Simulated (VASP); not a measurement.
# Pt3Pb (Pm-3m) in VASP: notebook, part 2 of 2

VASP 6.6.1.

## 4. Single point, r2SCAN

This run uses another cell than the first one, of 17.50 Å³/atom.

POSCAR reads:

```
Pt3Pb
1.0
    4.1209935300      0.0000000000      0.0000000000
    0.0000000000      4.1209935300      0.0000000000
    0.0000000000      0.0000000000      4.1209935300
Pt Pb
3 1
Direct
    0.0000000000      0.5000000000      0.5000000000
    0.5000000000      0.0000000000      0.5000000000
    0.5000000000      0.5000000000      0.0000000000
    0.0000000000      0.0000000000      0.0000000000
```

INCAR.step1 reads:

```
PREC = Accurate
ENCUT = 520
ISMEAR = -1
SIGMA = 0.1
LREAL = F
LASPH = T
NELM = 80
NBANDS = 30
GGA = PE
ALGO = Normal
EDIFF = 1E-4
LWAVE = T
LCHARG = F
```

INCAR.step2 reads:

```
PREC = Accurate
ENCUT = 520
EDIFF = 1E-6
ISMEAR = -1
SIGMA = 0.1
LREAL = F
LASPH = T
NELM = 80
ALGO = Normal
ISIF = 2
LWAVE = F
LCHARG = F
METAGGA = R2SCAN
LMIXTAU = T
NBANDS = 30
ISTART = 1
```

KPOINTS reads:

```
regular mesh
0
Gamma
  8 8 8
```

Potentials or basis: VASP PAW PBE potentials, release 64 (Pt, Pb_d).

Started as:

```bash
$ cat potpaw_PBE.64/Pt/POTCAR potpaw_PBE.64/Pb_d/POTCAR > POTCAR
$ cp INCAR.step1 INCAR
$ mpirun -np 1 vasp_std > vasp.out
$ cp INCAR.step2 INCAR
$ mpirun -np 1 vasp_std > vasp.out
```

OUTCAR:

```text
PREC = Accurate
   ENCUT = 520
   EDIFF = 1E-6
   ISMEAR = -1
   LREAL = F
   LASPH = T
   NELM = 80
   ISIF = 2
   METAGGA = R2SCAN
   ISTART = 1

 ion  position               nearest neighbor table
   1  0.000  0.500  0.500-   2 2.91   3 2.91   4 2.91   3 2.91   4 2.91   2 2.91   4 2.91   4 2.91
                             2 2.91   3 2.91   3 2.91   2 2.91
   2  0.500  0.000  0.500-   1 2.91   3 2.91   4 2.91   3 2.91   4 2.91   1 2.91   3 2.91   3 2.91
                             1 2.91   4 2.91   4 2.91   1 2.91
   3  0.500  0.500  0.000-   1 2.91   2 2.91   4 2.91   1 2.91   2 2.91   2 2.91   4 2.91   2 2.91
                             1 2.91   4 2.91   1 2.91   4 2.91
   4  0.000  0.000  0.000-   1 2.91   2 2.91   3 2.91   1 2.91   2 2.91   1 2.91   3 2.91   1 2.91
                             2 2.91   3 2.91   2 2.91   3 2.91

  LATTYP: Found a simple cubic cell.
 ALAT       =     4.1209935300

  Lattice vectors:

 A1 = (   4.1209935300,   0.0000000000,   0.0000000000)
 A2 = (   0.0000000000,   4.1209935300,   0.0000000000)
 A3 = (   0.0000000000,   0.0000000000,   4.1209935300)

Analysis of symmetry for initial positions (statically):
[... 172 lines left out ...]
  ---------------------------------------------------
  free energy    TOTEN  =      -211.23713981 eV

  energy without entropy =     -211.19928665  energy(sigma->0) =     -211.21821323

 E-fermi :  10.4044     XC(G=0): -13.7432

 val. band max:       10.2596117078   @ k =   0.1250   0.1250   0.0000
 cond. band min:      10.4436082407   @ k =   0.0000   0.0000   0.0000
 fundamental gap:      0.1839965330
 Fermi energy:        10.4044050911

 k-point     1 :       0.0000    0.0000    0.0000
  band No.  band energies     occupation
      1      -7.5163      2.00000
      2      -7.5163      2.00000
      3      -7.4745      2.00000
      4      -7.4745      2.00000
      5      -7.4745      2.00000
      6      -1.9379      2.00000
[... 781 lines left out ...]
     29      18.9585      0.00000
     30      20.7201      0.00000

 [... further k-points ...]
[... 5 lines left out ...]
  --------------------------------------------------------------------------------------
  -------------------------------------------------------------------------------------
  Total       -1.3507683     -1.3507683     -1.3507683     -0.0000000      0.0000000     -0.0000000
  in kB      -30.9232872    -30.9232872    -30.9232872     -0.0000000      0.0000000     -0.0000000
  external PRESSURE =     -30.9232872 kB  Pullay stress =       0.0000000 kB

 VOLUME and BASIS-vectors are now :
 -----------------------------------------------------------------------------
  energy-cutoff  :      520.00
  volume of cell :       69.99
      direct lattice vectors                 reciprocal lattice vectors
     4.120993530  0.000000000  0.000000000     0.242659930  0.000000000  0.000000000
     0.000000000  4.120993530  0.000000000     0.000000000  0.242659930  0.000000000
     0.000000000  0.000000000  4.120993530     0.000000000  0.000000000  0.242659930

 POSITION                                       TOTAL-FORCE (eV/Angst)
 -----------------------------------------------------------------------------------
      0.00000      2.06050      2.06050         0.000000      0.000000      0.000000
      2.06050      0.00000      2.06050         0.000000      0.000000      0.000000
      2.06050      2.06050      0.00000         0.000000      0.000000      0.000000
      0.00000      0.00000      0.00000         0.000000      0.000000      0.000000
 -----------------------------------------------------------------------------------
    total drift:                                0.000000     -0.000000     -0.000000

  FREE ENERGIE OF THE ION-ELECTRON SYSTEM (eV)
  ---------------------------------------------------
  free  energy   TOTEN  =      -211.2371398127 eV

  energy  without entropy=     -211.1992866529  energy(sigma->0) =     -211.21821323
```

Wall time 2.2 min (1 thread of Intel Xeon Platinum 8375C at 2.90GHz (Ice Lake), shared host); peak memory 0.23 GiB.

What came out:

| Property | Result |
| --- | --- |
| Free energy | -211.2371 eV |
| Pressure | -3.1 GPa |
| Band gap on the k mesh | zero (bands 22 and 23 overlap by 0.43 eV) |

Caveat: the cell stands under tension; the PAW data sets were made with another functional, which shifts forces and pressure a little; spin-orbit coupling is left out, which moves the levels of the heavy elements.

## 5. Single point, r2SCAN

This run uses another cell than the first one, of 17.84 Å³/atom.

POSCAR reads:

```
Pt3Pb
1.0
    4.1477539800      0.0000000000      0.0000000000
    0.0000000000      4.1477539800      0.0000000000
    0.0000000000      0.0000000000      4.1477539800
Pt Pb
3 1
Direct
    0.0000000000      0.5000000000      0.5000000000
    0.5000000000      0.0000000000      0.5000000000
    0.5000000000      0.5000000000      0.0000000000
    0.0000000000      0.0000000000      0.0000000000
```

INCAR.step1 reads:

```
SYSTEM = Pt3Pb
PREC = Accurate
ENCUT = 520
ISMEAR = -1
SIGMA = 0.1
LREAL = .FALSE.
LASPH = .TRUE.
NELM = 100
NBANDS = 30
GGA = PE
ALGO = Normal
EDIFF = 1E-4
LWAVE = .TRUE.
LCHARG = .FALSE.
```

INCAR.step2 reads:

```
SYSTEM = Pt3Pb
PREC = Accurate
ENCUT = 520
EDIFF = 1E-6
ISMEAR = -1
SIGMA = 0.1
LREAL = .FALSE.
LASPH = .TRUE.
NELM = 100
ALGO = Normal
ISIF = 2
LWAVE = .FALSE.
LCHARG = .TRUE.
METAGGA = R2SCAN
LMIXTAU = .TRUE.
LELF = .TRUE.
LVHAR = .TRUE.
NBANDS = 30
ISTART = 1
```

KPOINTS reads:

```
Automatic mesh
0
G
  8 8 8
  0 0 0
```

Started as:

```bash
$ cat potpaw_PBE.64/Pt/POTCAR potpaw_PBE.64/Pb_d/POTCAR > POTCAR
$ cp INCAR.step1 INCAR
$ mpirun -np 1 vasp_std > vasp.out
$ cp INCAR.step2 INCAR
$ mpirun -np 1 vasp_std > vasp.out
```

Run time: 2.1 min. Hardware: 1 thread of Intel Xeon Platinum 8375C at 2.90GHz (Ice Lake), shared host; peak memory 0.22 GiB.

Results (log left out):

* Free energy: -211.1973 eV
* Pressure: -6.3 GPa
* Band gap on the k mesh: zero (bands 22 and 23 overlap by 0.42 eV)

Levels at points of the mesh, in eV from the Fermi level:
```
           k point  band 19  band 20  band 21  band 22  band 23  band 24  band 25  band 26
(0.00, 0.00, 0.00)    -0.77    -0.77    -0.51     0.03     0.03     0.03     1.24     5.95
(0.50, 0.00, 0.00)    -2.26    -2.20    -1.15     0.03     1.02     4.11     4.11     5.48
(0.50, 0.50, 0.00)    -2.19    -1.97    -1.73    -1.53     0.78     0.78     4.95     6.84
(0.50, 0.50, 0.50)    -1.89    -1.89    -0.39    -0.39    -0.39    -0.33    -0.25     3.37
```

Caveat: the cell stands under tension; the PAW data sets were made with another functional, which shifts forces and pressure a little; spin-orbit coupling is left out, which moves the levels of the heavy elements.

## 6. Single point, r2SCAN

This run uses another cell than the first one, of 18.18 Å³/atom.

POSCAR reads:

```
Pt3Pb
1.0
    4.1741735100      0.0000000000      0.0000000000
    0.0000000000      4.1741735100      0.0000000000
    0.0000000000      0.0000000000      4.1741735100
Pt Pb
3 1
Direct
    0.0000000000      0.5000000000      0.5000000000
    0.5000000000      0.0000000000      0.5000000000
    0.5000000000      0.5000000000      0.0000000000
    0.0000000000      0.0000000000      0.0000000000
```

INCAR.step1 reads:

```
  PREC = Accurate
  ENCUT = 520
  ISMEAR = -1
  SIGMA = 0.1
  LREAL = False
  LASPH = True
  NELM = 60
  NBANDS = 30
  GGA = PE
  ALGO = Normal
  EDIFF = 1E-4
  LWAVE = True
  LCHARG = False
```

INCAR.step2 reads:

```
  PREC = Accurate
  ENCUT = 520
  EDIFF = 1E-7
  ISMEAR = -1
  SIGMA = 0.1
  LREAL = False
  LASPH = True
  NELM = 60
  ALGO = Normal
  ISIF = 2
  LWAVE = False
  LCHARG = False
  METAGGA = R2SCAN
  LMIXTAU = True
  NBANDS = 30
  ISTART = 1
```

KPOINTS reads:

```
Automatic mesh
0
Gamma
  8 8 8
```

Potentials or basis: VASP PAW PBE potentials, release 64 (Pt, Pb_d).

Started as:

```bash
$ cat potpaw_PBE.64/Pt/POTCAR potpaw_PBE.64/Pb_d/POTCAR > POTCAR
$ cp INCAR.step1 INCAR
$ mpirun -np 1 vasp_std > vasp.out
$ cp INCAR.step2 INCAR
$ mpirun -np 1 vasp_std > vasp.out
```

Wall time 2.4 min (1 thread of Intel Xeon Platinum 8375C at 2.90GHz (Ice Lake), shared host); peak memory 0.23 GiB.

Results (log left out):

```yaml
Free_energy: -211.1317 eV
Pressure: -9.1 GPa
Band_gap_on_the_k_mesh: zero (bands 22 and 23 overlap by 0.40 eV)
```

Levels at points of the mesh, in eV from the Fermi level:
```csv
k point,band 19,band 20,band 21,band 22,band 23,band 24,band 25,band 26
"(0.00, 0.00, 0.00)",-0.70,-0.70,-0.50,0.02,0.02,0.02,1.11,5.81
"(0.50, 0.00, 0.00)",-2.19,-2.14,-1.13,0.02,0.95,4.05,4.05,5.37
"(0.50, 0.50, 0.00)",-2.14,-1.92,-1.68,-1.51,0.76,0.76,4.89,6.71
"(0.50, 0.50, 0.50)",-1.84,-1.84,-0.38,-0.38,-0.38,-0.31,-0.25,3.28
```

Caveat: the cell stands under tension; the PAW data sets were made with another functional, which shifts forces and pressure a little; spin-orbit coupling is left out, which moves the levels of the heavy elements.

## 7. Summary

```tsv
cell	gap on the mesh (eV)	pressure (GPa)
a = 4.094 Å, 4 atoms	none	0.6
a = 4.121 Å, 4 atoms	none	-3.1
a = 4.148 Å, 4 atoms	none	-6.3
a = 4.174 Å, 4 atoms	none	-9.1
```

Alike in all rows: task single point; level r2SCAN; potentials or basis VASP PAW PBE potentials, release 64 (Pt, Pb_d); no spin polarisation; k mesh 8 × 8 × 8; cutoff (eV) 520; smearing fermi-dirac 0.1 eV.

Caveats: the PAW data sets were made with another functional, which shifts forces and pressure a little; spin-orbit coupling is left out, which moves the levels of the heavy elements; the cell stands under tension (at least some runs).

Absolute energies hang on the potentials; compare differences alone.

The gap in the log of VASP goes by the Fermi energy; the results here count the filled bands.